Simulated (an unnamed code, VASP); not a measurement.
## Cross-check of BaF2 (V_K centre in BaF2) between VASP and the unnamed code

One calculation is typed for both programs; each brings its own data sets. How far apart do they land? The cell is taken from a series of runs on this material, whose earlier steps may have relaxed, scaled, displaced or heated it; both programs get it as it stands.

Main program and level: unnamed code; plane waves, with VASP 6.6.1 beside it; PBE0 form with 10 % exact exchange.

### 1. The starting structure

The cell holds 24 atoms: 8 Ba and 16 F. Its edges and angles: a = 8.833 Å, b = 8.833 Å, c = 8.833 Å, α = 60.0°, β = 60.0°, γ = 60.0°. It derives from BaF2 (BaF2 (Fm-3m)). Nearest the centre at fractional (0.250, 0.250, 0.500): F11 at 1.01 Å, F10 at 1.01 Å, Ba4 at 2.45 Å, Ba6 at 2.45 Å, F20 at 3.48 Å, F16 at 3.48 Å, F17 at 3.48 Å, F13 at 3.48 Å. The cell carries charge +1.

### 2. The unnamed code: single point, PBE0 form with 10 % exact exchange

The unnamed code runs on its default PAW (the set named soft_2) files.

A single point takes one fixed geometry, so differences don't come from the geometry; what else differs is listed under the comparison.

input.yaml reads:

```yaml
crystal:
  lattice:
    - [0.0, 6.24599127, 6.24599127]
    - [6.24599127, 0.0, 6.24599127]
    - [6.24599127, 6.24599127, 0.0]
  atoms:
    - { symbol: Ba, position: [0.003924321, 0.003924321, 0.000879778] }
    - { symbol: F, position: [0.127961171, 0.127961171, 0.122038829] }
    - { symbol: F, position: [0.330950023, 0.330950023, 0.419049977] }
    - { symbol: Ba, position: [0.003924321, 0.003924321, 0.491271581] }
    - { symbol: F, position: [0.169049977, 0.169049977, 0.580950023] }
    - { symbol: F, position: [0.372038829, 0.372038829, 0.877961171] }
    - { symbol: Ba, position: [-0.002331271, 0.502331271, 0.0] }
    - { symbol: F, position: [0.123312863, 0.627884812, 0.129993995] }
    - { symbol: F, position: [0.376687137, 0.872115188, 0.38119167] }
    - { symbol: Ba, position: [-0.027209419, 0.527209419, 0.5] }
    - { symbol: F, position: [0.123312863, 0.627884812, 0.61880833] }
    - { symbol: F, position: [0.376687137, 0.872115188, 0.870006005] }
    - { symbol: Ba, position: [0.502331271, -0.002331271, 0.0] }
    - { symbol: F, position: [0.627884812, 0.123312863, 0.129993995] }
    - { symbol: F, position: [0.872115188, 0.376687137, 0.38119167] }
    - { symbol: Ba, position: [0.527209419, -0.027209419, 0.5] }
    - { symbol: F, position: [0.627884812, 0.123312863, 0.61880833] }
    - { symbol: F, position: [0.872115188, 0.376687137, 0.870006005] }
    - { symbol: Ba, position: [0.496075679, 0.496075679, -0.000879778] }
    - { symbol: F, position: [0.613360873, 0.613360873, 0.136639127] }
    - { symbol: F, position: [0.884163147, 0.884163147, 0.365836853] }
    - { symbol: Ba, position: [0.496075679, 0.496075679, 0.508728419] }
    - { symbol: F, position: [0.615836853, 0.615836853, 0.634163147] }
    - { symbol: F, position: [0.886639127, 0.886639127, 0.863360873] }
total_charge: 1
basis:
  ecutwfc: 420
  xc_grid: 2
hamiltonian:
  xc: { preset: pbe0, exx: 0.1 }
kpoints:
  mp_grid: { grid: [1, 1, 1] }
magnetization:
  spin_polarized: true
  initial_magnetization: 1
  spin_locking: { lock_magnetization: hard }
scf:
  occupations: { method: fermi_dirac, width: 0.01 }
  max_iter: 120
output:
  forces: true
  efg: {}
  eigenvalues: true
checkpoint:
  read: "../relax.run"
```

The run is started by

```sh
$ dft run input.yaml --threads 2 --pin off --max-ram 3768MiB --backend cpu --events-out ev --progress --plain --runs-dir out
```

Numbers of over 12 decimals in the logs are rounded to 6 here.

What it wrote:

```text
Ba: output.efg is read without spin–orbit coupling, which moves field gradients at and beside such atoms by some per cent and up to a factor of two; PAW files take it under magnetization.noncollinear and magnetization.spin_orbit
Engine: dft, x86_64-unknown-linux-gnu
Pseudopotentials: kind: paw
Pseudopotential: Ba, paw, valence charge 10, recommended cutoff 420 eV (normal), Ba.paw
Pseudopotential: F, paw, valence charge 7, recommended cutoff 420 eV (normal), F.paw
Functional definition: unnamed
  parameter a_1 = 0.1
  exchange = (1 - a_1)*pbe_x + a_1*exact_x
  correlation = pbe_c
Crystal: 24 atoms, lattice volume = 487.342 Å³
Basis set: ecut = 420 eV, 9505 PW (Γ), exchange–correlation on 120×120×120 points (8 copies of the dense FFT grid, shifted against one another)
Bands: 120, of which v1, the nominal top of the filled ones, is band 96 counted from 1 (95 counted from 0)
Symmetry: 8 space group operations
Space group: Immm (ITA 71), of the structure as read, at distance tolerance 7.9e-5 Å
Magnetic group: BNS 71.533 (UNI 631), of the structure as read, at distance tolerance 7.9e-5 Å
k-points: 1
Non-local potential: Ba, projectors of the file, l = 0: 3, l = 1: 2, l = 2: 2, l = 3: 2
Non-local potential: F, projectors of the file, l = 0: 2, l = 1: 2, l = 2: 1
PAW form: soft (Blöchl's): semilocal exchange-correlation on the pseudo side does not see the compensation charge
PAW frozen core: Ba, regenerated for the run's functional, and the local potential with it (the file was generated under x = pbe(κ = 0.804, μ = 0.219515), c = pbe(β = 0.066725))
PAW frozen core: F, regenerated for the run's functional, and the local potential with it (the file was generated under x = pbe(κ = 0.804, μ = 0.219515), c = pbe(β = 0.066725))
PAW one-centre angular grid: Ba, 194 points (default); XC on 64 Gauss nodes
PAW one-centre angular grid: F, 110 points (default); XC on 64 Gauss nodes
Initial density: read from a saved state, or passed on in memory by an earlier SCF of this step, an earlier step, the calling program or the single point that the run made first
Stability of the state it starts from, as read at its close in the collinear treatment: not read, because the functional holds exact exchange (a hybrid, or Hartree-Fock), whose exchange loop this test does not read (fock_operator); its run was given moments
Starting moments: Σ|m| = 1 μB on 24 of 24 sites; this step starts from the density that it was given
Initial wavefunctions: those read from a saved state, or passed on in memory by an earlier step or the calling program
Functional: x = 0.9 pbe(κ = 0.804, μ = 0.219515) + 0.1 exact, c = pbe(β = 0.066725)
Exchange kernel: α = 0.1000, full range, Wigner–Seitz truncation, v(0) = 2146.8492 eV·Å³, q-mesh 1×1×1, nearest image of the exchange supercell L = 8.83 Å, pair-density grid 36×36×36, without the augmentation charges, whose exchange is taken in its separable form (sized by the pseudopotential files, 50×50×50 at the most)
Frozen-core exchange: fock
iter 1 solved again at ethr=1.77e-12 eV; its pass at ethr=1.00e-1 eV (dr2=3.38e-9 eV) is discarded
SCF iter   1: F=—  HF=-60592.916620 eV  |F-HF|=—  |Δ(HF+E_count)|=         —  Δρ=6.47e-7 (↑6.34e-7 ↓6.47e-7)  dr2=4.57e-9  dr2_m=2.81e-11  M=1.000 μB ∫|m|=1.093 μB  β_m=0.30  ethr=2.17e-12 (applied; sched 1.77e-12)  ⟨swp⟩=12.5  Hψ=1155  notcnv=0
preconditioner: auto → none  [insulator: Δε(μ)=1.113 eV  Ē_g=17.233 eV  σ=0.010 eV  W_gap=1.00  n_scr=112 (ndim 8)  ℏωp=23.2 eV  f_vac=0.146  D(μ)=0.00/eV (n_scr^D=0)]
SCF iter   2: F=-60592.916620 eV  HF=-60592.916620 eV  |F-HF|=3.57e-10  |Δ(HF+E_count)|=   1.06e-9  Δρ=3.91e-7 (↑3.71e-7 ↓3.91e-7)  dr2=1.16e-9  dr2_m=1.75e-11  M=1.000 μB ∫|m|=1.093 μB  ethr=1.77e-12  ⟨swp⟩=3.0  Hψ=465  notcnv=0
SCF 1 converged in 2 iterations: F = -60592.916620 eV  dr2 = 1.16e-9
  Residual-converged pass: ⟨swp⟩=2.0  Hψ=382  notcnv=0  max |occ|·‖R‖ = 4.3e-6 eV (tolerance 6.7e-6 eV)  dr2=1.09e-9  dr2_m=1.74e-11  dr2_onsite=5.03e-11  max |Δocc| = 0.0e0
  greatest PAW one-centre occupation: 0.955 electrons in one spin orbital (limit 2), on the Ba atom at site 15 (counted from 0), in its partial waves of l = 0
hybrid outer 1: dexx = +2.492e-11 eV, tail = 2.46e-9 eV
Initial density: handed on by an earlier stage of this run
Initial wavefunctions: those handed on with the density
Exchange kernel: α = 0.1000, full range, Wigner–Seitz truncation, v(0) = 2146.8492 eV·Å³, q-mesh 1×1×1, nearest image of the exchange supercell L = 8.83 Å, pair-density grid 36×36×36, without the augmentation charges, whose exchange is taken in its separable form (sized by the pseudopotential files, 50×50×50 at the most)
Frozen-core exchange: fock
[...]
E_ewald      = -11373.635209
  E_core_change = -0.667990  (= ΣΔE_core)
  E_smearing   = -0.000000  (= −TS)
  E_closure    = 0.000000  (closes the sum)
  E_deformation_potential = 14.476490  (in the stress; not in F)
  Σ components = -60592.916620   (vs F -60592.916620, Δ=-7.28e-12)
--- Forces (eV/Å), atoms counted from 1 ---
  atom   1  Ba     0.00141989     0.00141989     0.00271748
  atom   2  F     -0.00000000     0.00000000     0.00131306
  atom   3  F     -0.00000000     0.00000000     0.00663969
  atom   4  Ba    -0.00141989    -0.00141989     0.00271748
  atom   5  F     -0.00000000     0.00000000    -0.00663969
  atom   6  F     -0.00000000     0.00000000    -0.00131306
[...]
atom  12  F      0.00660198    -0.00642871     0.00402677
  atom  13  Ba    -0.00250845     0.00250845     0.00000000
  atom  14  F      0.00642871    -0.00660198    -0.00402677
  atom  15  F     -0.00660198     0.00642871     0.00402677
  atom  16  Ba    -0.00738880     0.00738880    -0.00000000
  atom  17  F      0.00660198    -0.00642871    -0.00402677
  atom  18  F     -0.00642871     0.00660198     0.00402677
  atom  19  Ba    -0.00141989    -0.00141989    -0.00271748
  atom  20  F     -0.00000000    -0.00000000    -0.00690283
  atom  21  F     -0.00000000     0.00000000     0.01702447
  atom  22  Ba     0.00141989     0.00141989    -0.00271748
  atom  23  F     -0.00000000     0.00000000    -0.01702447
  atom  24  F     -0.00000000    -0.00000000     0.00690283
  max |Σ_I F_I| component: 8.67e-19 eV/Å
--- PAW observables at the nuclei: V_zz in 10²¹ V/m², potentials from the cell's mean, atoms counted from 1 ---
  atom   1  Ba V_zz =    +8.744111   η = 0.0617   by run symmetry: allowed
            electrostatic potential = -9621.819403 V   contact ρ = 2064127.964744 e/Å³   contact ρ_s (e/Å³): all electrons -0.032907, valence -0.038225
  atom   2  F  V_zz =    +0.247894   η = 0.1375   by run symmetry: allowed
            electrostatic potential = -739.588779 V   contact ρ = 3125.156868 e/Å³   contact ρ_s (e/Å³): all electrons +0.000191, valence +0.001071
  atom   3  F  V_zz =   +26.016787   η = 0.0393   by run symmetry: allowed
            electrostatic potential = -736.871931 V   contact ρ = 3129.018800 e/Å³   contact ρ_s (e/Å³): all electrons +0.638865, valence +1.481108
  atom   4  Ba V_zz =    +8.744111   η = 0.0617   by run symmetry: allowed
            electrostatic potential = -9621.819403 V   contact ρ = 2064127.964744 e/Å³   contact ρ_s (e/Å³): all electrons -0.032907, valence -0.038225
  atom   5  F  V_zz =   +26.016787   η = 0.0393   by run symmetry: allowed
            electrostatic potential = -736.871931 V   contact ρ = 3129.018800 e/Å³   contact ρ_s (e/Å³): all electrons +0.638865, valence +1.481108
  atom   6  F  V_zz =    +0.247894   η = 0.1375   by run symmetry: allowed
            electrostatic potential = -739.588779 V   contact ρ = 3125.156868 e/Å³   contact ρ_s (e/Å³): all electrons +0.000191, valence +0.001071
  atom   7  Ba V_zz =    +0.500883   η = 0.7605   by run symmetry: allowed
            electrostatic potential = -9621.833197 V   contact ρ = 2064126.707811 e/Å³   contact ρ_s (e/Å³): all electrons -0.006406, valence -0.006480
  atom   8  F  V_zz =    -0.390760   η = 0.6925   by run symmetry: allowed
            electrostatic potential = -739.630335 V   contact ρ = 3125.172551 e/Å³   contact ρ_s (e/Å³): all electrons +0.000146, valence +0.002217
  atom   9  F  V_zz =    -0.390760   η = 0.6925   by run symmetry: allowed
            electrostatic potential = -739.630335 V   contact ρ = 3125.172551 e/Å³   contact ρ_s (e/Å³): all electrons +0.000146, valence +0.002217
  atom  10  Ba V_zz =    +0.508468   η = 0.8291   by run symmetry: allowed
            electrostatic potential = -9622.049065 V   contact ρ = 2064128.939887 e/Å³   contact ρ_s (e/Å³): all electrons -0.144763, valence -0.140841
  atom  11  F  V_zz =    -0.390760   η = 0.6925   by run symmetry: allowed
            electrostatic potential = -739.630335 V   contact ρ = 3125.172551 e/Å³   contact ρ_s (e/Å³): all electrons +0.000146, valence +0.002217
  atom  12  F  V_zz =    -0.390760   η = 0.6925   by run symmetry: allowed
            electrostatic potential = -739.630335 V   contact ρ = 3125.172551 e/Å³   contact ρ_s (e/Å³): all electrons +0.000146, valence +0.002217
  atom  13  Ba V_zz =    +0.500883   η = 0.7605   by run symmetry: allowed
            electrostatic potential = -9621.833197 V   contact ρ = 2064126.707811 e/Å³   contact ρ_s (e/Å³): all electrons -0.006406, valence -0.006480
  atom  14  F  V_zz =    -0.390760   η = 0.6925   by run symmetry: allowed
            electrostatic potential = -739.630335 V   contact ρ = 3125.172551 e/Å³   contact ρ_s (e/Å³): all electrons +0.000146, valence +0.002217
  atom  15  F  V_zz =    -0.390760   η = 0.6925   by run symmetry: allowed
            electrostatic potential = -739.630335 V   contact ρ = 3125.172551 e/Å³   contact ρ_s (e/Å³): all electrons +0.000146, valence +0.002217
  atom  16  Ba V_zz =    +0.508468   η = 0.8291   by run symmetry: allowed
            electrostatic potential = -9622.049065 V   contact ρ = 2064128.939887 e/Å³   contact ρ_s (e/Å³): all electrons -0.144763, valence -0.140841
  atom  17  F  V_zz =    -0.390760   η = 0.6925   by run symmetry: allowed
            electrostatic potential = -739.630335 V   contact ρ = 3125.172551 e/Å³   contact ρ_s (e/Å³): all electrons +0.000146, valence +0.002217
  atom  18  F  V_zz =    -0.390760   η = 0.6925   by run symmetry: allowed
            electrostatic potential = -739.630335 V   contact ρ = 3125.172551 e/Å³   contact ρ_s (e/Å³): all electrons +0.000146, valence +0.002217
  atom  19  Ba V_zz =    +8.744111   η = 0.0617   by run symmetry: allowed
            electrostatic potential = -9621.819403 V   contact ρ = 2064127.964744 e/Å³   contact ρ_s (e/Å³): all electrons -0.032907, valence -0.038225
  atom  20  F  V_zz =    +1.065939   η = 0.1788   by run symmetry: allowed
            electrostatic potential = -739.580937 V   contact ρ = 3125.204994 e/Å³   contact ρ_s (e/Å³): all electrons +0.001754, valence +0.006720
  atom  21  F  V_zz =    -0.895190   η = 0.5398   by run symmetry: allowed
            electrostatic potential = -739.086543 V   contact ρ = 3125.246423 e/Å³   contact ρ_s (e/Å³): all electrons +0.002712, valence +0.005696
  atom  22  Ba V_zz =    +8.744111   η = 0.0617   by run symmetry: allowed
            electrostatic potential = -9621.819403 V   contact ρ = 2064127.964744 e/Å³   contact ρ_s (e/Å³): all electrons -0.032907, valence -0.038225
  atom  23  F  V_zz =    -0.895190   η = 0.5398   by run symmetry: allowed
            electrostatic potential = -739.086543 V   contact ρ = 3125.246423 e/Å³   contact ρ_s (e/Å³): all electrons +0.002712, valence +0.005696
  atom  24  F  V_zz =    +1.065939   η = 0.1788   by run symmetry: allowed
            electrostatic potential = -739.580937 V   contact ρ = 3125.204994 e/Å³   contact ρ_s (e/Å³): all electrons +0.001754, valence +0.006720
--- Band table (eV) ---
  k-point 0 ↑: bands = [... 92 lower, 2.1894, 2.1949, 2.2015, 2.2656, 9.9416, 10.5036, 10.5318, 10.5552, ... 20 higher]
  k-point 0 ↓: bands = [... 92 lower, 2.1981, 2.2041, 2.2662, 3.3789, 9.9637, 10.5253, 10.5370, 10.5630, ... 20 higher]
```

The job ended after 16 s (2 threads of AMD EPYC 9R45 (Zen 5), shared host; peak memory 1 GiB).

(Part 1 of 2 ends here.)

[Lines on the potential files, build, host, timing and source positions are cut from VASP's logs without a mark.]

[Logs are printed without paths, hosts, clocks, repeated set-up lines and the standing remarks that a program may print on its own settings, such as how far it seeks lower states.]

[Hosts, paths, dates, database ids (printed as entryN), source tags and the programs' standing remarks are cut or masked in the printed files.]

[VASP runs that did not converge can be left out without a line of their own.]
